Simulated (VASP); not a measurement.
A run of VASP 6.6.1:

INCAR

```
PREC = Accurate ; ENCUT = 520
EDIFF = 1E-6 ; ISMEAR = 0
SIGMA = 0.1 ; LREAL = F
LASPH = T ; NELM = 100
ALGO = Normal ; ISIF = 2
LWAVE = F ; LCHARG = F
GGA = PS ; NBANDS = 24
```

File KPOINTS:

```
regular mesh
0
Gamma
  1 2 2
```

The input POSCAR:

```
ScF3
1.0
    2.3091600000     -3.1051270000      0.0000000000
    2.3091600000      3.1051270000      0.0000000000
   -1.7086760000      0.0000000000      3.6973690000
Sc F
1 3
Direct
    0.0111410000      0.9888590000      0.0000000000
    0.4590380000      0.9032220000      0.8517660000
    0.0967780000      0.5409620000      0.1482340000
    0.9330410000      0.0669590000      0.5000000000
```

Potentials or basis: VASP PAW PBE potentials, release 64 (Sc_sv, F).

Run with:

```bash
$ cat potpaw_PBE.64/Sc_sv/POTCAR potpaw_PBE.64/F/POTCAR > POTCAR
$ mpirun -np 1 vasp_std > vasp.out
```

Hardware: 1 thread of Intel(R) Xeon(R) Platinum 8559C (Emerald Rapids), with other jobs on the host.

**Question.** Estimate the wall time of this run.

**Answer.** It took 6.5 s on 1 thread of Intel(R) Xeon(R) Platinum 8559C (Emerald Rapids), on a shared host, peak memory 0.16 GiB. Counts: scf iterations 15, k points 4.
